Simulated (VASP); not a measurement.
# Ba (Cmmm) in VASP: single point with PBEsol

Aim: the single point of Ba with PBEsol.

All numbers are computed with VASP 6.6.1; they aren't measurements. Logs are shortened: lines on timing, memory, paths and dates and some standing lists are left out, and cuts for length are marked.

## (1) Starting point

Symmetry: Cmmm, No. 65, orthorhombic system. Conventional cell: a = 3.910 Å, b = 7.300 Å, c = 5.700 Å, α = 90.00°, β = 90.00°, γ = 90.00°. Around Ba (site symmetry mmm) lie 6 Ba at 3.91 to 4.14 Å.

This isn't the form of Ba at room conditions, which is bcc.

## (2) Single point, PBEsol

INCAR reads:

```
SYSTEM = Ba
  PREC = Accurate
  ENCUT = 520
  EDIFF = 1E-7
  ISMEAR = -1
  SIGMA = 0.05
  LREAL = .False.
  LASPH = .True.
  NELM = 60
  ALGO = Normal
  ISIF = 2
  LWAVE = .False.
  LCHARG = .False.
  GGA = PS
  NBANDS = 11
```

KPOINTS reads:

```
Automatic mesh
0
Gamma
  8 8 4
  0 0 0
```

POSCAR reads:

```
Ba
1.0
    1.9550000000     -3.6500000000      0.0000000000
    1.9550000000      3.6500000000      0.0000000000
    0.0000000000      0.0000000000      5.7000000000
Ba
1
Direct
    0.0000000000      0.0000000000      0.0000000000
```

Potentials or basis: VASP PAW PBE potentials, release 64 (Ba_sv).

Command:

```
$ cat potpaw_PBE.64/Ba_sv/POTCAR > POTCAR
$ mpirun -np 1 vasp_std > vasp.out
```

OUTCAR:

```text
SYSTEM = Ba
   PREC = Accurate
   ENCUT = 520
   EDIFF = 1E-7
   ISMEAR = -1
   LREAL = .False.
   LASPH = .True.
   NELM = 60
   ISIF = 2
   GGA = PS

 ion  position               nearest neighbor table
   1  0.000  0.000  0.000-

  LATTYP: Found a base centered orthorhombic cell.
 ALAT       =     3.9100000000
 B/A-ratio  =     1.8670076726
 C/A-ratio  =     1.4578005115

  Lattice vectors:

 A1 = (   1.9550000000,  -3.6500000000,   0.0000000000)
 A2 = (   1.9550000000,   3.6500000000,   0.0000000000)
 A3 = (   0.0000000000,   0.0000000000,   5.7000000000)

Analysis of symmetry for initial positions (statically):
=====================================================================
 Subroutine PRICEL returns:
 Original cell was already a primitive cell.

 Routine SETGRP: Setting up the symmetry group for a
 base centered orthorhombic supercell.

 Subroutine GETGRP returns: Found  8 space group operations
 (whereof  8 operations were pure point group operations)
 out of a pool of  8 trial point group operations.

The static configuration has the point symmetry D_2h.

Analysis of symmetry for dynamics (positions and initial velocities):
=====================================================================
 Subroutine PRICEL returns:
 Original cell was already a primitive cell.

 Routine SETGRP: Setting up the symmetry group for a
 base centered orthorhombic supercell.

 Subroutine GETGRP returns: Found  8 space group operations
 (whereof  8 operations were pure point group operations)
 out of a pool of  8 trial point group operations.

The dynamic configuration has the point symmetry D_2h.

 Subroutine INISYM returns: Found  8 space group operations
 (whereof  8 operations are pure point group operations),
 and found     1 'primitive' translations

----------------------------------------------------------------------------------------

                                     Primitive cell

  volume of cell :      81.3476

  direct lattice vectors                    reciprocal lattice vectors
     1.955000000 -3.650000000  0.000000000     0.255754476 -0.136986301  0.000000000
     1.955000000  3.650000000  0.000000000     0.255754476  0.136986301  0.000000000
     0.000000000  0.000000000  5.700000000     0.000000000  0.000000000  0.175438596

  length of vectors
     4.140594764  4.140594764  5.700000000     0.290130313  0.290130313  0.175438596

  position of ions in fractional coordinates (direct lattice)
[... 77 lines left out ...]
   EDIFF  = 0.1E-06   stopping-criterion for ELM
   LREAL  =      F    real-space projection
   EDIFFG = 0.1E-05   stopping-criterion for IOM
   NSW    =      0    number of steps for IOM
   IBRION =     -1    ionic relax: 0-MD 1-quasi-New 2-CG
   NFREE  =      0    steps in history (QN), initial steepest desc. (CG)
   ISIF   =      2    stress and relaxation
   ISYM   =      2    0-nonsym 1-usesym 2-fastsym
   POTIM  = 0.5000    time-step for ionic-motion
   TEBEG  =    0.0;   TEEND  =   0.0 temperature during run
   PSTRESS=    0.0 pullay stress
   NELECT =      10.0000    total number of electrons
   NUPDOWN=      -1.0000    fix difference up-down
   EMIN   =  10.00;   EMAX   =-10.00  energy-range for DOS
   EFERMI =   0.00;   METHOD = LEGACY
   ISMEAR =    -1;   SIGMA  =   0.05  broadening in eV -4-tet -1-fermi 0-gaus
   EFERMI_NEDOS =   21; number of points for ismear=-14 and -15
   IALGO  =     38    algorithm
   IMIX   =      4    mixing-type and parameters
     AMIX     =   0.40;   BMIX     =  1.00
     AMIX_MAG =   1.60;   BMIX_MAG =  1.00
  volume/ion in A,a.u.               =      81.35       548.96
  Fermi-wavevector in a.u.,A,eV,Ry     =   0.814004  1.538245  9.015260  0.662603
  Thomas-Fermi vector in A             =   1.923832
   LORBIT       =      0    0 simple, 1 ext, 2 COOP (PROOUT), +10 PAW based schemes
   GGA     = PS    functional components
   LHFCALC =     F    Hartree Fock is set to
   AEXX    =    0.0000 exact exchange contribution
   IVDW    =     0    specifies the selected vdW correction
   LEPSILON=     F    determine dielectric tensor
   LRPA    =     F    only Hartree local field effects (RPA)
 non-spin polarized calculation
  energy-cutoff  :      520.00
  volume of cell :       81.35
 maximum number of plane-waves:      2214
   NGX = 15   NGY = 15   NGZ = 21

 number of electron      10.0000001 magnetization

 Free energy of the ion-electron system (eV)
  ---------------------------------------------------
  ext. energy  EPLUGINS =         0.00000000
  ---------------------------------------------------
  free energy    TOTEN  =        -1.55780845 eV

  energy without entropy =       -1.54054159  energy(sigma->0) =       -1.54917502

 E-fermi :   0.6351     XC(G=0):  -6.5240

 val. band max:        0.6176407802   @ k =   0.0000   0.0000   0.0000
 cond. band min:       0.6933916162   @ k =   0.2500   0.2500   0.5000
 fundamental gap:      0.0757508360
 Fermi energy:         0.6351231556

 k-point     1 :       0.0000    0.0000    0.0000
  band No.  band energies     occupation
      1     -28.4578      2.00000
      2     -13.7008      2.00000
      3     -13.2177      2.00000
      4     -13.1230      2.00000
      5      -1.7190      2.00000
      6       0.6176      1.17306
      7       2.1321      0.00000
      8       3.1018      0.00000
      9       3.7497      0.00000
     10       4.6575      0.00000
     11       4.9768      0.00000
[... 309 lines left out ...]
 k-point    24 :       0.2500    0.0000    0.2500
  band No.  band energies     occupation
      1     -28.4077      2.00000
      2     -13.6397      2.00000
      3     -13.6132      2.00000
      4     -13.3033      2.00000
      5      -0.3629      2.00000
      6       0.9502      0.00366
      7       1.9300      0.00000
      8       2.4816      0.00000
      9       3.7212      0.00000
     10       4.1158      0.00000
     11       5.2600      0.00000

 [... further k-points ...]
[... 5 lines left out ...]
  --------------------------------------------------------------------------------------
  -------------------------------------------------------------------------------------
  Total        1.0634115      0.2058740     -1.1070171      0.0000000      0.0000000      0.0000000
  in kB       20.9443783      4.0547823    -21.8032089      0.0000000      0.0000000      0.0000000
  external PRESSURE =       1.0653172 kB  Pullay stress =       0.0000000 kB

 VOLUME and BASIS-vectors are now :
 -----------------------------------------------------------------------------
  energy-cutoff  :      520.00
  volume of cell :       81.35
      direct lattice vectors                 reciprocal lattice vectors
     1.955000000 -3.650000000  0.000000000     0.255754476 -0.136986301  0.000000000
     1.955000000  3.650000000  0.000000000     0.255754476  0.136986301  0.000000000
     0.000000000  0.000000000  5.700000000     0.000000000  0.000000000  0.175438596

 POSITION                                       TOTAL-FORCE (eV/Angst)
 -----------------------------------------------------------------------------------
      0.00000      0.00000      0.00000        -0.000000      0.000000      0.000000
 -----------------------------------------------------------------------------------
    total drift:                                0.000000      0.000000     -0.000000

  FREE ENERGIE OF THE ION-ELECTRON SYSTEM (eV)
  ---------------------------------------------------
  free  energy   TOTEN  =        -1.5578084513 eV

  energy  without entropy=       -1.5405415865  energy(sigma->0) =       -1.54917502
```

stdout:

```text
POSCAR found type information on POSCAR Ba
 POSCAR found :  1 types and       1 ions
 scaLAPACK will be used
 -----------------------------------------------------------------------------
|                                                                             |
|                                                                             |
|     You enforced a specific xc type in the INCAR file but a different       |
|     I HOPE YOU KNOW WHAT YOU ARE DOING!                                     |
|                                                                             |
 -----------------------------------------------------------------------------

 LDA part: xc-table for (Slater+PW92), standard interpolation
 POSCAR, INCAR and KPOINTS ok, starting setup
 FFT: planning ... GRIDC
 FFT: planning ... GRID_SOFT
 FFT: planning ... GRID
 WAVECAR not read
 entering main loop
```

Wall time 27 s (1 thread of AMD EPYC 9R45 (Zen 5), shared host); peak memory 0.19 GiB.

What came out:

| Property | Result |
| --- | --- |
| Free energy | -1.5578 eV |
| Pressure | 0.1 GPa |
| Band gap on the k mesh | none (metal or under the smearing width) |

Levels at points of the mesh, in eV from the Fermi level:
```tsv
k point	band 1	band 2	band 3	band 4	band 5	band 6	band 7	band 8	band 9	band 10
(0.00, 0.00, 0.00)	-29.09	-14.34	-13.85	-13.76	-2.35	-0.02	1.50	2.47	3.11	4.02
(0.50, 0.00, 0.00)	-28.99	-14.68	-14.19	-14.04	-0.74	0.63	1.44	1.76	3.25	5.51
(0.50, 0.50, 0.00)	-29.02	-14.57	-14.23	-13.89	-0.73	0.64	1.16	1.40	3.73	5.55
(0.00, 0.00, 0.50)	-29.09	-14.36	-13.85	-13.76	-1.77	-0.17	1.53	2.16	2.50	3.83
(0.50, 0.00, 0.50)	-28.99	-14.67	-14.21	-14.03	-0.59	-0.15	2.92	2.93	3.05	3.30
(0.50, 0.50, 0.50)	-29.02	-14.57	-14.25	-13.89	-0.56	-0.22	2.61	2.61	3.09	3.47
```

Caveat: the PAW data sets were made with another functional, which shifts forces and pressure a little. The run has no spin-orbit coupling, so splittings on Ba are missing.
